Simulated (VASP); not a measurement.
# Bi2Pd (Froodite) (C2/m) in VASP: a series of runs

One crystal, Bi2Pd (Froodite), is run at these levels: PBE; tasks: single point.

Everything below comes from runs of VASP 6.6.1. Logs are shortened: lines on timing, memory, paths and dates and some standing lists are left out, and cuts for length are marked.

### Step 1. The crystal as given

Symmetry: C2/m, No. 12, monoclinic system. The conventional cell has a = 12.740 Å, b = 4.250 Å, c = 5.665 Å, α = 90.00°, β = 102.58°, γ = 90.00°. Bi (site symmetry m) has 3 Pd at 2.84 to 2.95 Å as nearest neighbours. Around Bi (site symmetry m) lie 4 Pd at 2.77 to 3.15 Å. Pd (site symmetry m) has 7 Bi at 2.77 to 3.15 Å and 2 Pd at 2.92 Å as nearest neighbours.

### Step 2. Single point, PBE

Contents of INCAR:

```
SYSTEM = Bi2Pd
  PREC = Accurate
  ENCUT = 520
  EDIFF = 1E-7
  ISMEAR = 0
  SIGMA = 0.014
  LREAL = .FALSE.
  LASPH = .TRUE.
  NELM = 60
  ALGO = Fast
  ISIF = 2
  LWAVE = .FALSE.
  LCHARG = .FALSE.
  GGA = PE
  NBANDS = 49
```

Contents of KPOINTS:

```
Automatic mesh
0
G
  7 7 5
  0 0 0
```

Contents of POSCAR:

```
Bi2Pd
1.0
    6.3700000000     -2.1250000000      0.0000000000
    6.3700000000      2.1250000000      0.0000000000
   -1.2338515528      0.0000000000      5.5289994887
Bi Pd
4 2
Direct
    0.4240000000      0.4240000000      0.2040000000
    0.5760000000      0.5760000000      0.7960000000
    0.8440000000      0.8440000000      0.6790000000
    0.1560000000      0.1560000000      0.3210000000
    0.7740000000      0.7740000000      0.1800000000
    0.2260000000      0.2260000000      0.8200000000
```

Potentials or basis: VASP PAW PBE potentials, release 64 (Bi_d, Pd).

On the command line:

```bash
$ cat potpaw_PBE.64/Bi_d/POTCAR potpaw_PBE.64/Pd/POTCAR > POTCAR
$ mpirun -np 1 vasp_std > vasp.out
```

OUTCAR:

```text
SYSTEM = Bi2Pd
   PREC = Accurate
   ENCUT = 520
   EDIFF = 1E-7
   ISMEAR = 0
   LREAL = .FALSE.
   LASPH = .TRUE.
   NELM = 60
   ISIF = 2
   GGA = PE

 ion  position               nearest neighbor table
   1  0.424  0.424  0.204-   5 2.84   5 2.84   6 2.95   2 3.32   2 3.49   4 3.58   4 3.58   3 3.62
                             3 3.62   4 3.62   3 3.74   3 3.74
   2  0.576  0.576  0.796-   6 2.84   6 2.84   5 2.95   1 3.32   1 3.49   3 3.58   3 3.58   4 3.62
                             4 3.62   3 3.62   4 3.74   4 3.74
   3  0.844  0.844  0.679-   5 2.77   6 2.82   6 2.82   5 3.15   4 3.50   4 3.50   2 3.58   2 3.58
                             1 3.62   1 3.62   2 3.62   1 3.74   1 3.74
   4  0.156  0.156  0.321-   6 2.77   5 2.82   5 2.82   6 3.15   3 3.50   3 3.50   1 3.58   1 3.58
                             2 3.62   2 3.62   1 3.62   2 3.74   2 3.74
   5  0.774  0.774  0.180-   3 2.77   4 2.82   4 2.82   1 2.84   1 2.84   6 2.92   6 2.92   2 2.95
                             3 3.15
   6  0.226  0.226  0.820-   4 2.77   3 2.82   3 2.82   2 2.84   2 2.84   5 2.92   5 2.92   1 2.95
                             4 3.15

  LATTYP: Found a base centered monoclinic cell.
 ALAT       =    12.7400000000
 B/A-ratio  =     0.3335949765
 C/A-ratio  =     0.4446624804
 COS(beta)  =    -0.2178025689

  Lattice vectors:

 A1 = (   6.3700000000,  -2.1250000000,   0.0000000000)
 A2 = (   6.3700000000,   2.1250000000,   0.0000000000)
 A3 = (  -1.2338515528,   0.0000000000,   5.5289994887)

Analysis of symmetry for initial positions (statically):
=====================================================================
 Subroutine PRICEL returns:
 Original cell was already a primitive cell.

 Routine SETGRP: Setting up the symmetry group for a
 base centered monoclinic supercell.

 Subroutine GETGRP returns: Found  4 space group operations
 (whereof  4 operations were pure point group operations)
 out of a pool of  4 trial point group operations.

The static configuration has the point symmetry C_2h.

Analysis of symmetry for dynamics (positions and initial velocities):
=====================================================================
 Subroutine PRICEL returns:
 Original cell was already a primitive cell.

 Routine SETGRP: Setting up the symmetry group for a
 base centered monoclinic supercell.

 Subroutine GETGRP returns: Found  4 space group operations
 (whereof  4 operations were pure point group operations)
 out of a pool of  4 trial point group operations.

The dynamic configuration has the point symmetry C_2h.

 Subroutine INISYM returns: Found  4 space group operations
[... 112 lines left out ...]
   ISYM   =      2    0-nonsym 1-usesym 2-fastsym
   POTIM  = 0.5000    time-step for ionic-motion
   TEBEG  =    0.0;   TEEND  =   0.0 temperature during run
   PSTRESS=    0.0 pullay stress
   NELECT =      80.0000    total number of electrons
   NUPDOWN=      -1.0000    fix difference up-down
   EMIN   =  10.00;   EMAX   =-10.00  energy-range for DOS
   EFERMI =   0.00;   METHOD = LEGACY
   ISMEAR =     0;   SIGMA  =   0.01  broadening in eV -4-tet -1-fermi 0-gaus
   EFERMI_NEDOS =   21; number of points for ismear=-14 and -15
   IALGO  =     68    algorithm
   IMIX   =      4    mixing-type and parameters
     AMIX     =   0.40;   BMIX     =  1.00
     AMIX_MAG =   1.60;   BMIX_MAG =  1.00
  volume/ion in A,a.u.               =      24.95       168.35
  Fermi-wavevector in a.u.,A,eV,Ry     =   1.328556  2.510607 24.015112  1.765061
  Thomas-Fermi vector in A             =   2.457785
   LORBIT       =      0    0 simple, 1 ext, 2 COOP (PROOUT), +10 PAW based schemes
   GGA     = PE    functional components
   LHFCALC =     F    Hartree Fock is set to
   AEXX    =    0.0000 exact exchange contribution
   IVDW    =     0    specifies the selected vdW correction
   LEPSILON=     F    determine dielectric tensor
   LRPA    =     F    only Hartree local field effects (RPA)
 non-spin polarized calculation
 RMM-DIIS sequential band-by-band and
 Gauss-broadening in eV      SIGMA  =   0.01
  energy-cutoff  :      520.00
  volume of cell :      149.68
 maximum number of plane-waves:      4051
 NGX is ok and might be reduce to    50
   NGX = 25   NGY = 25   NGZ = 21

 number of electron      80.0000004 magnetization

 Free energy of the ion-electron system (eV)
  ---------------------------------------------------
  ext. energy  EPLUGINS =         0.00000000
  ---------------------------------------------------
  free energy    TOTEN  =       -27.27524351 eV

  energy without entropy =      -27.27477041  energy(sigma->0) =      -27.27500696

 E-fermi :   8.6517     XC(G=0): -10.9221

 val. band max:        8.6514644352   @ k =  -0.1429  -0.1429   0.4000
 cond. band min:       8.6536684554   @ k =   0.4286   0.0000   0.4000
 fundamental gap:      0.0022040202
 Fermi energy:         8.6516734201

 k-point     1 :       0.0000    0.0000    0.0000
  band No.  band energies     occupation
      1     -14.3079      2.00000
      2     -14.2806      2.00000
      3     -14.2735      2.00000
      4     -14.2653      2.00000
      5     -14.2644      2.00000
      6     -14.2533      2.00000
[... 1237 lines left out ...]
     48      13.6084      0.00000
     49      15.6477      0.00000

 [... further k-points ...]

------------------------ aborting loop because EDIFF is reached ----------------------------------------

  FORCE on cell =-STRESS in cart. coord.  units (eV):
  Direction    XX          YY          ZZ          XY          YZ          ZX
  --------------------------------------------------------------------------------------
  -------------------------------------------------------------------------------------
  Total        3.7267217      3.6560459      4.1695901      0.0000000      0.0000000     -0.2454259
  in kB       39.8898712     39.1333751     44.6302204      0.0000000      0.0000000     -2.6269754
  external PRESSURE =      41.2178222 kB  Pullay stress =       0.0000000 kB

 VOLUME and BASIS-vectors are now :
 -----------------------------------------------------------------------------
  energy-cutoff  :      520.00
  volume of cell :      149.68
      direct lattice vectors                 reciprocal lattice vectors
     6.370000000 -2.125000000  0.000000000     0.078492936 -0.235294118  0.017516484
     6.370000000  2.125000000  0.000000000     0.078492936  0.235294118  0.017516484
    -1.233851553  0.000000000  5.528999489     0.000000000  0.000000000  0.180864549

 POSITION                                       TOTAL-FORCE (eV/Angst)
 -----------------------------------------------------------------------------------
      5.15005      0.00000      1.12792         0.221933      0.000000      0.096787
      6.35609      0.00000      4.40108        -0.221933      0.000000     -0.096787
      9.91477      0.00000      3.75419         0.305982      0.000000      0.313254
      1.59137      0.00000      1.77481        -0.305982      0.000000     -0.313254
      9.63867      0.00000      0.99522         0.070008      0.000000     -0.485588
      1.86748      0.00000      4.53378        -0.070008      0.000000      0.485588
 -----------------------------------------------------------------------------------
    total drift:                                0.000000      0.000000     -0.000000

  FREE ENERGIE OF THE ION-ELECTRON SYSTEM (eV)
  ---------------------------------------------------
  free  energy   TOTEN  =       -27.2752435077 eV

  energy  without entropy=      -27.2747704102  energy(sigma->0) =      -27.27500696
```

stdout:

```text
POSCAR found type information on POSCAR BiPd
 POSCAR found :  2 types and       6 ions
 scaLAPACK will be used
 LDA part: xc-table for (Slater+PW92), standard interpolation
 POSCAR, INCAR and KPOINTS ok, starting setup
 FFT: planning ... GRIDC
 FFT: planning ... GRID_SOFT
 FFT: planning ... GRID
 WAVECAR not read
 entering main loop
```

It took 7.4 min on 1 thread of Intel Xeon 6975P-C (Granite Rapids), shared host; peak memory 0.59 GiB.

Results:

```yaml
Free_energy: -27.2752 eV
Pressure: 4.1 GPa
Largest_force: 0.491 eV/Å
Band_gap_on_the_k_mesh: none (metal or under the smearing width)
```

Forces on the atoms (eV/Å):
```
Bi   0.222  0.000  0.097
Bi  -0.222  0.000 -0.097
Bi   0.306  0.000  0.313
Bi  -0.306  0.000 -0.313
Pd   0.070  0.000 -0.486
Pd  -0.070  0.000  0.486
```

Levels at points of the mesh, in eV from the Fermi level:
```csv
k point,band 38,band 39,band 40,band 41,band 42,band 43
"(0.00, 0.00, 0.00)",-1.27,-0.12,0.35,0.35,2.51,2.53
```

Caveat: spin-orbit coupling is left out, which moves the levels of the heavy elements.

### Step 3. Single point, PBE

Contents of INCAR:

```
SYSTEM = Bi2Pd
ALGO = Fast
EDIFF = 1E-6
ENCUT = 520
GGA = PE
ISIF = 2
ISMEAR = 0
LASPH = .TRUE.
LCHARG = .FALSE.
LREAL = .FALSE.
LWAVE = .FALSE.
NBANDS = 49
NELM = 60
PREC = Accurate
SIGMA = 0.014
```

Contents of KPOINTS:

```
k-points
0
G
  7 7 5
  0 0 0
```

POSCAR is that of step 2.

Potentials or basis: VASP PAW PBE potentials, release 64 (Bi_d, Pd).

On the command line:

```bash
$ cat potpaw_PBE.64/Bi_d/POTCAR potpaw_PBE.64/Pd/POTCAR > POTCAR
$ mpirun -np 1 vasp_std > vasp.out
```

It took 6.2 min on 1 thread of Intel Xeon 6975P-C (Granite Rapids), shared host; peak memory 0.58 GiB.

The run converged. Its results:

```
Free energy            : -27.2752 eV
Pressure               : 4.1 GPa
Largest force          : 0.491 eV/Å
Band gap on the k mesh : none (metal or under the smearing width)
```

Forces on the atoms (eV/Å):
```
Bi   0.222  0.000  0.097
Bi  -0.222  0.000 -0.097
Bi   0.306  0.000  0.313
Bi  -0.306  0.000 -0.313
Pd   0.070  0.000 -0.486
Pd  -0.070  0.000  0.486
```

Stress tensor (GPa, compression positive):
```
 3.99  0.00 -0.26
 0.00  3.92  0.00
-0.26  0.00  4.47
```

Levels at points of the mesh, in eV from the Fermi level:
```csv
k point,band 37,band 38,band 39,band 40,band 41,band 42,band 43,band 44
"(0.00, 0.00, 0.00)",-1.86,-1.27,-0.12,0.35,0.35,2.51,2.53,2.77
```

Caveat: spin-orbit coupling is left out, which moves the levels of the heavy elements.

### Step 4. Single point, PBE

Contents of INCAR:

```
ALGO = Fast
EDIFF = 1E-7
ENCUT = 520
GGA = PE
ISIF = 2
ISMEAR = 0
LASPH = T
LCHARG = F
LREAL = F
LWAVE = F
NBANDS = 49
NELM = 100
PREC = Accurate
SIGMA = 0.013000000000000001
```

Contents of KPOINTS:

```
k-points
0
Gamma
  7 7 5
```

POSCAR is that of step 3.

On the command line:

```bash
$ cat potpaw_PBE.64/Bi_d/POTCAR potpaw_PBE.64/Pd/POTCAR > POTCAR
$ mpirun -np 1 vasp_std > vasp.out
```

It took 7.1 min on 1 thread of Intel Xeon 6975P-C (Granite Rapids), shared host; peak memory 0.59 GiB.

It converged, with:

* Free energy: -27.2752 eV
* Pressure: 4.1 GPa
* Largest force: 0.490 eV/Å
* Band gap on the k mesh: none (metal or under the smearing width)

Forces in eV/Å, atoms in the order of the input:
```
Bi   0.222  0.000  0.097
Bi  -0.222  0.000 -0.097
Bi   0.306  0.000  0.314
Bi  -0.306  0.000 -0.314
Pd   0.070  0.000 -0.485
Pd  -0.070  0.000  0.485
```

Stress tensor (GPa, compression positive):
```
 3.99  0.00 -0.26
 0.00  3.91  0.00
-0.26  0.00  4.47
```

Levels at points of the mesh, in eV from the Fermi level:
| k point | band 36 | band 37 | band 38 | band 39 | band 40 | band 41 | band 42 | band 43 | band 44 | band 45 |
| --- | --- | --- | --- | --- | --- | --- | --- | --- | --- | --- |
| (0.00, 0.00, 0.00) | -2.31 | -1.86 | -1.27 | -0.12 | 0.35 | 0.35 | 2.51 | 2.53 | 2.77 | 3.15 |

Caveat: spin-orbit coupling is left out, which moves the levels of the heavy elements.

### Step 5. Single point, PBE

Contents of INCAR:

```
SYSTEM = Bi2Pd
PREC     = Accurate       ! precision mode
ENCUT    = 520            ! plane-wave cutoff, eV
EDIFF    = 1E-7           ! SCF threshold, eV
ISMEAR   = 0              ! smearing method
SIGMA    = 0.015          ! smearing width, eV
LREAL    = .FALSE.        ! projectors in reciprocal space
LASPH    = .TRUE.         ! aspherical terms in the spheres
NELM     = 80             ! most SCF steps
ALGO     = Normal         ! electronic algorithm
ISIF     = 2              ! what is computed and relaxed
LWAVE    = .FALSE.        ! write WAVECAR
LCHARG   = .FALSE.        ! write CHGCAR
GGA      = PE             ! functional
```

Contents of KPOINTS:

```
regular mesh
0
G
  7 7 5
  0 0 0
```

POSCAR is that of step 4.

Potentials or basis: VASP PAW PBE potentials, release 64 (Bi_d, Pd).

On the command line:

```bash
$ cat potpaw_PBE.64/Bi_d/POTCAR potpaw_PBE.64/Pd/POTCAR > POTCAR
$ mpirun -np 1 vasp_std > vasp.out
```

OUTCAR:

```text
SYSTEM = Bi2Pd
   PREC = Accurate
   ENCUT = 520
   EDIFF = 1E-7
   ISMEAR = 0
   LREAL = .FALSE.
   LASPH = .TRUE.
   NELM = 80
   ISIF = 2
   GGA = PE

 ion  position               nearest neighbor table
   1  0.424  0.424  0.204-   5 2.84   5 2.84   6 2.95   2 3.32   2 3.49   4 3.58   4 3.58   3 3.62
                             3 3.62   4 3.62   3 3.74   3 3.74
   2  0.576  0.576  0.796-   6 2.84   6 2.84   5 2.95   1 3.32   1 3.49   3 3.58   3 3.58   4 3.62
                             4 3.62   3 3.62   4 3.74   4 3.74
   3  0.844  0.844  0.679-   5 2.77   6 2.82   6 2.82   5 3.15   4 3.50   4 3.50   2 3.58   2 3.58
[... 1442 lines left out ...]
  -------------------------------------------------------------------------------------
  Total        3.7269370      3.6564224      4.1658671      0.0000000      0.0000000     -0.2447910
  in kB       39.8921756     39.1374056     44.5903702      0.0000000      0.0000000     -2.6201799
  external PRESSURE =      41.2066505 kB  Pullay stress =       0.0000000 kB

 VOLUME and BASIS-vectors are now :
 -----------------------------------------------------------------------------
  energy-cutoff  :      520.00
  volume of cell :      149.68
      direct lattice vectors                 reciprocal lattice vectors
     6.370000000 -2.125000000  0.000000000     0.078492936 -0.235294118  0.017516484
     6.370000000  2.125000000  0.000000000     0.078492936  0.235294118  0.017516484
    -1.233851553  0.000000000  5.528999489     0.000000000  0.000000000  0.180864549

 POSITION                                       TOTAL-FORCE (eV/Angst)
 -----------------------------------------------------------------------------------
      5.15005      0.00000      1.12792         0.221876      0.000000      0.096494
      6.35609      0.00000      4.40108        -0.221876      0.000000     -0.096494
      9.91477      0.00000      3.75419         0.306161      0.000000      0.313054
      1.59137      0.00000      1.77481        -0.306161      0.000000     -0.313054
      9.63867      0.00000      0.99522         0.070153      0.000000     -0.485736
      1.86748      0.00000      4.53378        -0.070153      0.000000      0.485736
 -----------------------------------------------------------------------------------
    total drift:                                0.000000      0.000000     -0.000000

  FREE ENERGIE OF THE ION-ELECTRON SYSTEM (eV)
  ---------------------------------------------------
  free  energy   TOTEN  =       -27.2752779601 eV

  energy  without entropy=      -27.2747495163  energy(sigma->0) =      -27.27501374
```

stdout:

```text
POSCAR found type information on POSCAR BiPd
 POSCAR found :  2 types and       6 ions
 scaLAPACK will be used
 LDA part: xc-table for (Slater+PW92), standard interpolation
 POSCAR, INCAR and KPOINTS ok, starting setup
 FFT: planning ... GRIDC
 FFT: planning ... GRID_SOFT
 FFT: planning ... GRID
 WAVECAR not read
 entering main loop
```

It took 6.3 min on 1 thread of Intel Xeon 6975P-C (Granite Rapids), shared host; peak memory 0.58 GiB.

Results:

```
Free energy            : -27.2753 eV
Pressure               : 4.1 GPa
Largest force          : 0.491 eV/Å
Band gap on the k mesh : none (metal or under the smearing width)
```

Forces in eV/Å, atoms in the order of the input:
```
Bi   0.222  0.000  0.096
Bi  -0.222  0.000 -0.096
Bi   0.306  0.000  0.313
Bi  -0.306  0.000 -0.313
Pd   0.070  0.000 -0.486
Pd  -0.070  0.000  0.486
```

Stress tensor (GPa, compression positive):
```
 3.99  0.00 -0.26
 0.00  3.91  0.00
-0.26  0.00  4.46
```

Caveat: spin-orbit coupling is left out, which moves the levels of the heavy elements.

### Step 6. The runs side by side

| smearing | further INCAR settings | gap on the mesh (eV) | pressure (GPa) | largest force (eV/Å) |
| --- | --- | --- | --- | --- |
| gaussian 0.014 eV | ALGO = Fast; EDIFF = 1e-07; NBANDS = 49 | none | 4.1 | 0.49 |
| gaussian 0.014 eV | ALGO = Fast; EDIFF = 1e-06; NBANDS = 49 | none | 4.1 | 0.49 |
| gaussian 0.013 eV | ALGO = Fast; EDIFF = 1e-07; NBANDS = 49 | none | 4.1 | 0.49 |
| gaussian 0.015 eV | ALGO = Normal; EDIFF = 1e-07 | none | 4.1 | 0.49 |

Alike in all rows: task single point; level PBE; potentials or basis VASP PAW PBE potentials, release 64 (Bi_d, Pd); no spin polarisation; cell as given; k mesh 7 × 7 × 5; cutoff (eV) 520.

Every run on the cell as given and a fine mesh finds a metal.

Caveats: spin-orbit coupling is left out, which moves the levels of the heavy elements.

Total energies depend on the potentials used, so only differences within one code and one set of settings carry meaning.
